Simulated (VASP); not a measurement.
# EuSnO3 (Pm-3m) in VASP: a series of runs

The runs below take EuSnO3 through single point, with LDA+U.

Program: VASP 6.6.1. These are calculated values, not measurements. Logs are shortened: lines on timing, memory, paths and dates and some standing lists are left out, and cuts for length are marked.

**1. The crystal as given**

The structure is cubic, space group Pm-3m (No. 221). Conventional cell: a = 4.076 Å, b = 4.076 Å, c = 4.076 Å, α = 90.00°, β = 90.00°, γ = 90.00°. Eu (site symmetry m-3m) has 12 O at 2.88 Å as nearest neighbours. Around Sn (site symmetry m-3m) lie 6 O at 2.04 Å. O (site symmetry 4/mmm) has 2 Sn at 2.04 Å as nearest neighbours.

The cell comes from a database or a generator and needn't be the stable form of this composition.

**2. Single point, LDA+U, collinear spin, typed start**

Input file INCAR:

```
SYSTEM = EuSnO3
PREC = Accurate
ENCUT = 520
EDIFF = 1E-6
ISMEAR = -1
SIGMA = 0.1
LREAL = .False.
LASPH = .True.
NELM = 150
ALGO = Normal
ISIF = 2
LWAVE = .False.
LCHARG = .False.
ISPIN = 2
MAGMOM = 7 0 0 0 0
LORBIT = 11
LMAXMIX = 6
LDAU = .True.
LDAUTYPE = 2
LDAUL = 3 -1 -1
LDAUU = 2 0 0
LDAUJ = 0 0 0
LDAUPRINT = 1
GGA = CA
NBANDS = 36
```

Input file KPOINTS:

```
Automatic mesh
0
Gamma
  5 5 5
  0 0 0
```

Input file POSCAR:

```
EuSnO3
1.0
    4.0759960000      0.0000000000      0.0000000000
    0.0000000000      4.0759960000      0.0000000000
    0.0000000000      0.0000000000      4.0759960000
Eu Sn O
1 1 3
Direct
    0.0000000000      0.0000000000      0.0000000000
    0.5000000000      0.5000000000      0.5000000000
    0.5000000000      0.5000000000      0.0000000000
    0.5000000000      0.0000000000      0.5000000000
    0.0000000000      0.5000000000      0.5000000000
```

Potentials or basis: VASP PAW PBE potentials, release 64 (Eu, Sn_d, O).

Run with:

```bash
$ cat potpaw_PBE.64/Eu/POTCAR potpaw_PBE.64/Sn_d/POTCAR potpaw_PBE.64/O/POTCAR > POTCAR
$ mpirun -np 1 vasp_std > vasp.out
```

OUTCAR:

```text
SYSTEM = EuSnO3
   PREC = Accurate
   ENCUT = 520
   EDIFF = 1E-6
   ISMEAR = -1
   LREAL = .False.
   LASPH = .True.
   NELM = 150
   ISIF = 2
   ISPIN = 2
   LORBIT = 11
   GGA = CA

 ion  position               nearest neighbor table
   1  0.000  0.000  0.000-   2 3.53   2 3.53   2 3.53   2 3.53   2 3.53   2 3.53   2 3.53   2 3.53

   2  0.500  0.500  0.500-   3 2.04   4 2.04   5 2.04   3 2.04   4 2.04   5 2.04   1 3.53   1 3.53
                             1 3.53   1 3.53   1 3.53   1 3.53   1 3.53   1 3.53
   3  0.500  0.500  0.000-   2 2.04   2 2.04
   4  0.500  0.000  0.500-   2 2.04   2 2.04
   5  0.000  0.500  0.500-   2 2.04   2 2.04

  LATTYP: Found a simple cubic cell.
 ALAT       =     4.0759960000

  Lattice vectors:

 A1 = (   4.0759960000,   0.0000000000,   0.0000000000)
 A2 = (   0.0000000000,   4.0759960000,   0.0000000000)
 A3 = (   0.0000000000,   0.0000000000,   4.0759960000)

Analysis of symmetry for initial positions (statically):
=====================================================================
 Subroutine PRICEL returns:
 Original cell was already a primitive cell.

 Routine SETGRP: Setting up the symmetry group for a
 simple cubic supercell.

 Subroutine GETGRP returns: Found 48 space group operations
 (whereof 48 operations were pure point group operations)
 out of a pool of 48 trial point group operations.

The static configuration has the point symmetry O_h .

Analysis of symmetry for dynamics (positions and initial velocities):
=====================================================================
 Subroutine PRICEL returns:
 Original cell was already a primitive cell.

 Routine SETGRP: Setting up the symmetry group for a
 simple cubic supercell.

 Subroutine GETGRP returns: Found 48 space group operations
 (whereof 48 operations were pure point group operations)
 out of a pool of 48 trial point group operations.

The dynamic configuration has the point symmetry O_h .

Analysis of structural, dynamic, and magnetic symmetry:
=====================================================================
 Subroutine PRICEL returns:
 Original cell was already a primitive cell.

 Routine SETGRP: Setting up the symmetry group for a
 simple cubic supercell.

 Subroutine GETGRP returns: Found 48 space group operations
 (whereof 48 operations were pure point group operations)
 out of a pool of 48 trial point group operations.

The overall configuration has the point symmetry O_h .

 Subroutine INISYM returns: Found 48 space group operations
 (whereof 48 operations are pure point group operations),
 and found     1 'primitive' translations

----------------------------------------------------------------------------------------

                                     Primitive cell

  volume of cell :      67.7176

  direct lattice vectors                    reciprocal lattice vectors
[... 133 lines left out ...]

spin component  2

  0.0020  0.0000 -0.0014 -0.0000  0.0000  0.0000 -0.0000
  0.0000  0.0008  0.0000  0.0000 -0.0000  0.0000 -0.0000
 -0.0014  0.0000  0.0028 -0.0000 -0.0000 -0.0000  0.0000
 -0.0000  0.0000 -0.0000  0.0010  0.0000 -0.0000  0.0000
  0.0000 -0.0000 -0.0000  0.0000  0.0028  0.0000  0.0014
  0.0000  0.0000 -0.0000 -0.0000  0.0000  0.0038  0.0000
 -0.0000 -0.0000  0.0000  0.0000  0.0014  0.0000  0.0020

 occupancies and eigenvectors

  o =  0.0008  v =  0.0000  0.0000  0.0000  0.0000  0.0000  0.0000  0.0000 -0.0000  1.0000 -0.0000  0.0000 -0.0000 -0.0000  0.0000      0.0000  0.0000  0.0000  0.0000  0.0000  0.0000  0.0000  0.0000  0.0000  0.0000  0.0000  0.0000  0.0000  0.0000
  o =  0.0010  v =  0.0000  0.0000  0.0000  0.0000  0.0000  0.0000  0.0000 -0.0002  0.0000 -0.0001 -1.0000  0.0003 -0.0000 -0.0003      0.0000  0.0000  0.0000  0.0000  0.0000  0.0000  0.0000  0.0000  0.0000  0.0000  0.0000  0.0000  0.0000  0.0000
  o =  0.0010  v =  0.0000  0.0000  0.0000  0.0000  0.0000  0.0000  0.0000  0.7906  0.0000  0.6124 -0.0002  0.0017  0.0000 -0.0022      0.0000  0.0000  0.0000  0.0000  0.0000  0.0000  0.0000  0.0000  0.0000  0.0000  0.0000  0.0000  0.0000  0.0000
  o =  0.0010  v =  0.0000  0.0000  0.0000  0.0000  0.0000  0.0000  0.0000  0.0022 -0.0000  0.0017 -0.0004 -0.6124 -0.0000  0.7906      0.0000  0.0000  0.0000  0.0000  0.0000  0.0000  0.0000  0.0000  0.0000  0.0000  0.0000  0.0000  0.0000  0.0000
  o =  0.0038  v =  0.0000  0.0000  0.0000  0.0000  0.0000  0.0000  0.0000 -0.0002 -0.0000  0.0002 -0.0000 -0.0002  1.0000 -0.0001      0.0000  0.0000  0.0000  0.0000  0.0000  0.0000  0.0000  0.0000  0.0000  0.0000  0.0000  0.0000  0.0000  0.0000
  o =  0.0038  v =  0.0000  0.0000  0.0000  0.0000  0.0000  0.0000  0.0000 -0.6124  0.0000  0.7906 -0.0000 -0.0006 -0.0003 -0.0004      0.0000  0.0000  0.0000  0.0000  0.0000  0.0000  0.0000  0.0000  0.0000  0.0000  0.0000  0.0000  0.0000  0.0000
  o =  0.0038  v =  0.0000  0.0000  0.0000  0.0000  0.0000  0.0000  0.0000 -0.0004  0.0000  0.0006  0.0000  0.7906  0.0002  0.6124      0.0000  0.0000  0.0000  0.0000  0.0000  0.0000  0.0000  0.0000  0.0000  0.0000  0.0000  0.0000  0.0000  0.0000
  o =  0.9625  v =  0.6124  0.0000 -0.7906  0.0000  0.0000  0.0000 -0.0000  0.0000  0.0000  0.0000  0.0000  0.0000  0.0000  0.0000      0.0000  0.0000  0.0000  0.0000  0.0000  0.0000  0.0000  0.0000  0.0000  0.0000  0.0000  0.0000  0.0000  0.0000
  o =  0.9625  v =  0.0000 -0.0000  0.0000 -0.0000  0.7905  0.0140  0.6123  0.0000  0.0000  0.0000  0.0000  0.0000  0.0000  0.0000      0.0000  0.0000  0.0000  0.0000  0.0000  0.0000  0.0000  0.0000  0.0000  0.0000  0.0000  0.0000  0.0000  0.0000
  o =  0.9625  v =  0.0000  0.0000 -0.0000  0.0000  0.0111 -0.9999  0.0086  0.0000  0.0000  0.0000  0.0000  0.0000  0.0000  0.0000      0.0000  0.0000  0.0000  0.0000  0.0000  0.0000  0.0000  0.0000  0.0000  0.0000  0.0000  0.0000  0.0000  0.0000
  o =  0.9665  v =  0.0000 -0.0000  0.0000  0.7737  0.3880  0.0000 -0.5009  0.0000  0.0000  0.0000  0.0000  0.0000  0.0000  0.0000      0.0000  0.0000  0.0000  0.0000  0.0000  0.0000  0.0000  0.0000  0.0000  0.0000  0.0000  0.0000  0.0000  0.0000
  o =  0.9665  v =  0.0000  0.0000  0.0000 -0.6336  0.4738  0.0000 -0.6116  0.0000  0.0000  0.0000  0.0000  0.0000  0.0000  0.0000      0.0000  0.0000  0.0000  0.0000  0.0000  0.0000  0.0000  0.0000  0.0000  0.0000  0.0000  0.0000  0.0000  0.0000
  o =  0.9665  v = -0.7906  0.0000 -0.6124  0.0000  0.0000  0.0000 -0.0000  0.0000  0.0000  0.0000  0.0000  0.0000  0.0000  0.0000      0.0000  0.0000  0.0000  0.0000  0.0000  0.0000  0.0000  0.0000  0.0000  0.0000  0.0000  0.0000  0.0000  0.0000
  o =  0.9677  v =  0.0000 -1.0000 -0.0000 -0.0000 -0.0000 -0.0000 -0.0000  0.0000  0.0000  0.0000  0.0000  0.0000  0.0000  0.0000      0.0000  0.0000  0.0000  0.0000  0.0000  0.0000  0.0000  0.0000  0.0000  0.0000  0.0000  0.0000  0.0000  0.0000

 number of electron      48.9999983 magnetization       6.8970156

 Free energy of the ion-electron system (eV)
  ---------------------------------------------------
  ext. energy  EPLUGINS =         0.00000000
  ---------------------------------------------------
  free energy    TOTEN  =       -44.07920822 eV

  energy without entropy =      -44.02377332  energy(sigma->0) =      -44.05149077

 E-fermi :   6.7977     XC(G=0): -11.7861

 val. band max:        6.5773078072   @ k =   0.2000   0.0000   0.0000
 cond. band min:       7.3727166174   @ k =   0.2000   0.2000   0.0000
 fundamental gap:      0.7954088102
 Fermi energy:         6.7976577271

 spin component 1

 k-point     1 :       0.0000    0.0000    0.0000
  band No.  band energies     occupation
      1     -34.0797      1.00000
      2     -16.3331      1.00000
      3     -16.3331      1.00000
      4     -15.3474      1.00000
      5     -15.3474      1.00000
      6     -15.3474      1.00000
[... 379 lines left out ...]
     35      12.5359      0.00000
     36      14.3706      0.00000
 Fermi energy:         6.7976577271

 spin component 2

 k-point     1 :       0.0000    0.0000    0.0000
  band No.  band energies     occupation
      1     -31.2642      1.00000
      2     -16.3353      1.00000
      3     -16.3353      1.00000
      4     -15.3461      1.00000
      5     -15.3461      1.00000
      6     -15.3461      1.00000
[... 379 lines left out ...]
     35      13.0778      0.00000
     36      14.7289      0.00000

------------------------ aborting loop because EDIFF is reached ----------------------------------------

  FORCE on cell =-STRESS in cart. coord.  units (eV):
  Direction    XX          YY          ZZ          XY          YZ          ZX
  --------------------------------------------------------------------------------------
  -------------------------------------------------------------------------------------
  Total       -1.8715349     -1.8715349     -1.8715349      0.0000000     -0.0000000      0.0000000
  in kB      -44.2799640    -44.2799640    -44.2799640      0.0000000     -0.0000000      0.0000000
  external PRESSURE =     -44.2799640 kB  Pullay stress =       0.0000000 kB

 VOLUME and BASIS-vectors are now :
 -----------------------------------------------------------------------------
  energy-cutoff  :      520.00
  volume of cell :       67.72
      direct lattice vectors                 reciprocal lattice vectors
     4.075996000  0.000000000  0.000000000     0.245338808  0.000000000  0.000000000
     0.000000000  4.075996000  0.000000000     0.000000000  0.245338808  0.000000000
     0.000000000  0.000000000  4.075996000     0.000000000  0.000000000  0.245338808

 POSITION                                       TOTAL-FORCE (eV/Angst)
 -----------------------------------------------------------------------------------
      0.00000      0.00000      0.00000         0.000000      0.000000      0.000000
      2.03800      2.03800      2.03800         0.000000      0.000000      0.000000
      2.03800      2.03800      0.00000         0.000000      0.000000      0.000000
      2.03800      0.00000      2.03800         0.000000      0.000000      0.000000
      0.00000      2.03800      2.03800         0.000000      0.000000      0.000000
 -----------------------------------------------------------------------------------
    total drift:                                0.000000      0.000000     -0.000000

  FREE ENERGIE OF THE ION-ELECTRON SYSTEM (eV)
  ---------------------------------------------------
  free  energy   TOTEN  =       -44.0792082242 eV

  energy  without entropy=      -44.0237733180  energy(sigma->0) =      -44.05149077

 total charge

# of ion       s       p       d       f       tot
--------------------------------------------------
    1        2.008   5.705   0.204   6.762  14.679
    2        0.921   1.143  10.438   0.000  12.502
    3        1.549   3.455   0.000   0.000   5.004
    4        1.549   3.455   0.000   0.000   5.004
    5        1.549   3.455   0.000   0.000   5.004
--------------------------------------------------
tot          7.576  17.211  10.642   6.762  42.192

 magnetization (x)

# of ion       s       p       d       f       tot
--------------------------------------------------
    1       -0.012  -0.094   0.029   6.733   6.657
    2        0.000   0.001   0.001   0.000   0.003
    3        0.000  -0.014   0.000   0.000  -0.013
    4        0.000  -0.014   0.000   0.000  -0.013
    5        0.000  -0.014   0.000   0.000  -0.013
--------------------------------------------------
tot         -0.010  -0.133   0.031   6.733   6.621
```

Run time: 59 s. Hardware: 1 thread of AMD EPYC 7R13, shared host; peak memory 0.2 GiB.

What came out:

```
Free energy                                           : -44.0792 eV
Pressure                                              : -4.4 GPa
Band gap on the k mesh                                : none (metal or under the smearing width)
Net moment                                            : 6.90 μB per cell
Site moments                                          : Eu +6.66; Sn +0.00; O -0.01 μB
Valence electrons inside the program's atomic spheres : Eu 14.68; Sn 12.50; O 5.00
```

Eigenvalues of the final occupation matrices:
```tsv
site	spin	trace	eigenvalues
site 1 f	1	6.75	0.96 0.96 0.96 0.97 0.97 0.97 0.97
site 1 f	2	0.02	0.00 0.00 0.00 0.00 0.00 0.00 0.00
```

Caveat: the PAW data sets were made with another functional, which shifts forces and pressure a little; spin-orbit coupling is left out, which moves the levels of the heavy elements; a cell with one magnetic atom can't hold antiferromagnetic order, which such compounds often take.

(Continued in part 2 of 3.)
